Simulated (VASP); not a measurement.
# Sr3Nb2ZnO9 (P-3m1) in VASP: single point with PBEsol

Aim: the single point of Sr3Nb2ZnO9 with PBEsol.

Program: VASP 6.6.1. These are calculated values, not measurements. Logs are shortened: lines on timing, memory, paths and dates and some standing lists are left out, and cuts for length are marked.

### Step 1. The cell of the first run

It takes space group P-3m1 (No. 164, trigonal). The conventional cell has a = 5.648 Å, b = 5.648 Å, c = 6.944 Å, α = 90.00°, β = 90.00°, γ = 120.00°. Within 3.7 Å of Sr (site symmetry -3m) lie 12 O at 2.81 to 2.82 Å and 2 Zn at 3.47 Å and 6 Nb at 3.49 Å. Within 3.7 Å of Sr (site symmetry 3m) lie 12 O at 2.82 to 2.85 Å and 5 Nb at 3.38 to 3.57 Å and 3 Zn at 3.46 Å. Within 2.5 Å of Nb (site symmetry 3m) lie 6 O at 1.90 to 2.05 Å. Zn (site symmetry -3m) has 6 O at 2.05 Å within 2.7 Å. O (site symmetry m) has 1 Nb at 1.90 Å and 1 Zn at 2.05 Å within 2.5 Å. O (site symmetry 2/m) has 2 Nb at 2.05 Å and 8 O at 2.79 to 2.82 Å and 4 Sr at 2.82 to 2.84 Å within 2.9 Å.

### Step 2. Single point, PBEsol

Input file INCAR:

```
SYSTEM = Sr3Nb2ZnO9
PREC = Accurate
ENCUT = 520
EDIFF = 1E-6
ISMEAR = 0
SIGMA = 0.01
LREAL = Auto
LASPH = .TRUE.
NELM = 100
ALGO = Normal
ISIF = 2
LWAVE = .FALSE.
LCHARG = .TRUE.
GGA = PS
LELF = .TRUE.
LVHAR = .TRUE.
NBANDS = 74
```

Input file KPOINTS:

```
Automatic mesh
0
G
  6 6 4
  0 0 0
```

Input file POSCAR:

```
Sr3Nb2ZnO9
1.0
    5.6479015488      0.0000000000      0.0000000000
   -2.8239507744      4.8912262193      0.0000000000
    0.0000000000      0.0000000000      6.9443698597
Sr Nb Zn O
3 2 1 9
Direct
    0.0000000000      0.0000000000      0.5000000000
    0.6666666667      0.3333333333      0.8349528268
    0.3333333333      0.6666666667      0.1650471732
    0.6666666667      0.3333333333      0.3210645442
    0.3333333333      0.6666666667      0.6789354558
    0.0000000000      0.0000000000      0.0000000000
    0.6614629764      0.8307314882      0.8266538372
    0.3385370236      0.1692685118      0.1733461628
    0.0000000000      0.5000000000      0.5000000000
    0.5000000000      0.0000000000      0.5000000000
    0.1692685118      0.3385370236      0.8266538372
    0.8307314882      0.6614629764      0.1733461628
    0.5000000000      0.5000000000      0.5000000000
    0.1692685118      0.8307314882      0.8266538372
    0.8307314882      0.1692685118      0.1733461628
```

Potentials or basis: VASP PAW PBE potentials, release 64 (Sr_sv, Nb_sv, Zn, O).

The run is started by

```console
> cat potpaw_PBE.64/Sr_sv/POTCAR potpaw_PBE.64/Nb_sv/POTCAR potpaw_PBE.64/Zn/POTCAR potpaw_PBE.64/O/POTCAR > POTCAR
> mpirun -np 1 vasp_std > vasp.out
```

OUTCAR:

```text
SYSTEM = Sr3Nb2ZnO9
   PREC = Accurate
   ENCUT = 520
   EDIFF = 1E-6
   ISMEAR = 0
   LREAL = Auto
   LASPH = .TRUE.
   NELM = 100
   ISIF = 2
   GGA = PS

 ion  position               nearest neighbor table
   1  0.000  0.000  0.500-  11 2.81  12 2.81   7 2.81   8 2.81  14 2.81  15 2.81   9 2.82  13 2.82
                             9 2.82  13 2.82  10 2.82  10 2.82   6 3.47   6 3.47   4 3.49   5 3.49
   2  0.667  0.333  0.835-   7 2.82  11 2.82  14 2.82  14 2.82   7 2.82  11 2.82  10 2.84   9 2.84
                            13 2.84  15 2.85  12 2.85   8 2.85   4 3.38   5 3.44   5 3.44   5 3.44
   3  0.333  0.667  0.165-   8 2.82  12 2.82  15 2.82  15 2.82   8 2.82  12 2.82  10 2.84   9 2.84
                            13 2.84  14 2.85  11 2.85   7 2.85   5 3.38   4 3.44   4 3.44   4 3.44
   4  0.667  0.333  0.321-  15 1.90  12 1.90   8 1.90  10 2.05   9 2.05  13 2.05   2 3.38   3 3.44
                             3 3.44   3 3.44   1 3.49   1 3.49   1 3.49   2 3.57
   5  0.333  0.667  0.679-  14 1.90  11 1.90   7 1.90  10 2.05   9 2.05  13 2.05   3 3.38   2 3.44
                             2 3.44   2 3.44   1 3.49   1 3.49   1 3.49   3 3.57
   6  0.000  0.000  0.000-  11 2.05  12 2.05   7 2.05   8 2.05  14 2.05  15 2.05   2 3.46   3 3.46
                             3 3.46   2 3.46   2 3.46   3 3.46   1 3.47   1 3.47
   7  0.661  0.831  0.827-   5 1.90   6 2.05   1 2.81   2 2.82   2 2.82   3 2.85
   8  0.339  0.169  0.173-   4 1.90   6 2.05   1 2.81   3 2.82   3 2.82   2 2.85
   9  0.000  0.500  0.500-   4 2.05   5 2.05   1 2.82   1 2.82   3 2.84   2 2.84
  10  0.500  0.000  0.500-   4 2.05   5 2.05   1 2.82   1 2.82   3 2.84   2 2.84
  11  0.169  0.339  0.827-   5 1.90   6 2.05   1 2.81   2 2.82   2 2.82   3 2.85
  12  0.831  0.661  0.173-   4 1.90   6 2.05   1 2.81   3 2.82   3 2.82   2 2.85
  13  0.500  0.500  0.500-   4 2.05   5 2.05   1 2.82   1 2.82   3 2.84   2 2.84
  14  0.169  0.831  0.827-   5 1.90   6 2.05   1 2.81   2 2.82   2 2.82   3 2.85
  15  0.831  0.169  0.173-   4 1.90   6 2.05   1 2.81   3 2.82   3 2.82   2 2.85

  LATTYP: Found a hexagonal cell.
 ALAT       =     5.6479015488
 C/A-ratio  =     1.2295486739

  Lattice vectors:

 A1 = (   5.6479015488,   0.0000000000,   0.0000000000)
 A2 = (  -2.8239507744,   4.8912262193,   0.0000000000)
 A3 = (   0.0000000000,   0.0000000000,   6.9443698597)

Analysis of symmetry for initial positions (statically):
=====================================================================
 Subroutine PRICEL returns:
 Original cell was already a primitive cell.

 Routine SETGRP: Setting up the symmetry group for a
 hexagonal supercell.

 Subroutine GETGRP returns: Found 12 space group operations
 (whereof 12 operations were pure point group operations)
 out of a pool of 24 trial point group operations.

The static configuration has the point symmetry D_3d.

[... 160 lines left out ...]
  Thomas-Fermi vector in A             =   2.530045
   LORBIT       =      0    0 simple, 1 ext, 2 COOP (PROOUT), +10 PAW based schemes
   GGA     = PS    functional components
   LHFCALC =     F    Hartree Fock is set to
   AEXX    =    0.0000 exact exchange contribution
   IVDW    =     0    specifies the selected vdW correction
   LEPSILON=     F    determine dielectric tensor
   LRPA    =     F    only Hartree local field effects (RPA)
 non-spin polarized calculation
 Gauss-broadening in eV      SIGMA  =   0.01
  energy-cutoff  :      520.00
  volume of cell :      191.84
 maximum number of plane-waves:      5202
 NGX is ok and might be reduce to    42
   NGX = 21   NGY = 21   NGZ = 25

 number of electron     122.0000015 magnetization

 Free energy of the ion-electron system (eV)
  ---------------------------------------------------
  ext. energy  EPLUGINS =         0.00000000
  ---------------------------------------------------
  free energy    TOTEN  =      -117.93843339 eV

  energy without entropy =     -117.93843339  energy(sigma->0) =     -117.93843339

 E-fermi :   3.7834     XC(G=0): -11.2983

 val. band max:        3.6911864119   @ k =   0.1667   0.1667   0.0000
 cond. band min:       6.4304175398   @ k =   0.0000   0.0000   0.0000
 fundamental gap:      2.7392311279
 Fermi energy:         3.7833589981

 k-point     1 :       0.0000    0.0000    0.0000
  band No.  band energies     occupation
      1     -50.7404      2.00000
      2     -50.7377      2.00000
      3     -29.4045      2.00000
      4     -29.3792      2.00000
      5     -29.2562      2.00000
      6     -27.0655      2.00000
[... 1813 lines left out ...]
     72      10.8748      0.00000
     73      11.0975      0.00000
 [bands above 73 left out]

------------------------ aborting loop because EDIFF is reached ----------------------------------------

  FORCE on cell =-STRESS in cart. coord.  units (eV):
  Direction    XX          YY          ZZ          XY          YZ          ZX
  --------------------------------------------------------------------------------------
  -------------------------------------------------------------------------------------
  Total        0.3203613      0.3203613      0.3504138      0.0000000      0.0000000      0.0000000
  in kB        2.6755491      2.6755491      2.9265376      0.0000000      0.0000000      0.0000000
  external PRESSURE =       2.7592120 kB  Pullay stress =       0.0000000 kB

 VOLUME and BASIS-vectors are now :
 -----------------------------------------------------------------------------
  energy-cutoff  :      520.00
  volume of cell :      191.84
      direct lattice vectors                 reciprocal lattice vectors
     5.647901549  0.000000000  0.000000000     0.177056911  0.102223855  0.000000000
    -2.823950774  4.891226219  0.000000000     0.000000000  0.204447710  0.000000000
     0.000000000  0.000000000  6.944369860     0.000000000  0.000000000  0.144001547

 POSITION                                       TOTAL-FORCE (eV/Angst)
 -----------------------------------------------------------------------------------
      0.00000      0.00000      3.47218         0.000000      0.000000      0.000000
      2.82395      1.63041      5.79822        -0.000000      0.000000      0.001985
     -0.00000      3.26082      1.14615         0.000000     -0.000000     -0.001985
      2.82395      1.63041      2.22959         0.000000      0.000000      0.018685
     -0.00000      3.26082      4.71478         0.000000     -0.000000     -0.018685
      0.00000      0.00000      0.00000         0.000000      0.000000      0.000000
      1.38993      4.06330      5.74059        -0.028025     -0.016180     -0.023950
      1.43402      0.82793      1.20378         0.028025      0.016180      0.023950
     -1.41198      2.44561      3.47218        -0.000000      0.000000      0.000000
      2.82395      0.00000      3.47218         0.000000      0.000000      0.000000
      0.00000      1.65586      5.74059         0.000000      0.032360     -0.023950
      2.82395      3.23537      1.20378        -0.000000     -0.032360      0.023950
      1.41198      2.44561      3.47218        -0.000000      0.000000      0.000000
     -1.38993      4.06330      5.74059         0.028025     -0.016180     -0.023950
      4.21388      0.82793      1.20378        -0.028025      0.016180      0.023950
 -----------------------------------------------------------------------------------
    total drift:                               -0.000000      0.000000     -0.000000

  FREE ENERGIE OF THE ION-ELECTRON SYSTEM (eV)
  ---------------------------------------------------
  free  energy   TOTEN  =      -117.9384333949 eV

  energy  without entropy=     -117.9384333949  energy(sigma->0) =     -117.93843339
```

stdout:

```text
POSCAR found type information on POSCAR SrNbZnO
 POSCAR found :  4 types and      15 ions
 scaLAPACK will be used
 -----------------------------------------------------------------------------
|                                                                             |
|                                                                             |
|     You enforced a specific xc type in the INCAR file but a different       |
|     I HOPE YOU KNOW WHAT YOU ARE DOING!                                     |
|                                                                             |
 -----------------------------------------------------------------------------

 LDA part: xc-table for (Slater+PW92), standard interpolation
 POSCAR, INCAR and KPOINTS ok, starting setup
 FFT: planning ... GRIDC
 FFT: planning ... GRID_SOFT
 FFT: planning ... GRID
 WAVECAR not read
 entering main loop
```

Run time: 9.7 min. Hardware: 1 thread of AMD EPYC 7R13 (Zen 3), shared host; peak memory 0.4 GiB.

What came out:

| Quantity | Value |
| --- | --- |
| Free energy | -117.9384 eV |
| Pressure | 0.3 GPa |
| Largest force | 0.040 eV/Å |
| Band gap on the k mesh | 2.74 eV (least direct gap 3.08 eV) |

Forces in eV/Å, atoms in the order of the input:
```
Sr   0.000  0.000  0.000
Sr   0.000  0.000  0.002
Sr   0.000  0.000 -0.002
Nb   0.000  0.000  0.019
Nb   0.000  0.000 -0.019
Zn   0.000  0.000  0.000
O   -0.028 -0.016 -0.024
O    0.028  0.016  0.024
O    0.000  0.000  0.000
O    0.000  0.000  0.000
O    0.000  0.032 -0.024
O    0.000 -0.032  0.024
O    0.000  0.000  0.000
O    0.028 -0.016 -0.024
O   -0.028  0.016  0.024
```

Caveat: the PAW data sets were made with another functional, which shifts forces and pressure a little. A k mesh can miss the band edges.
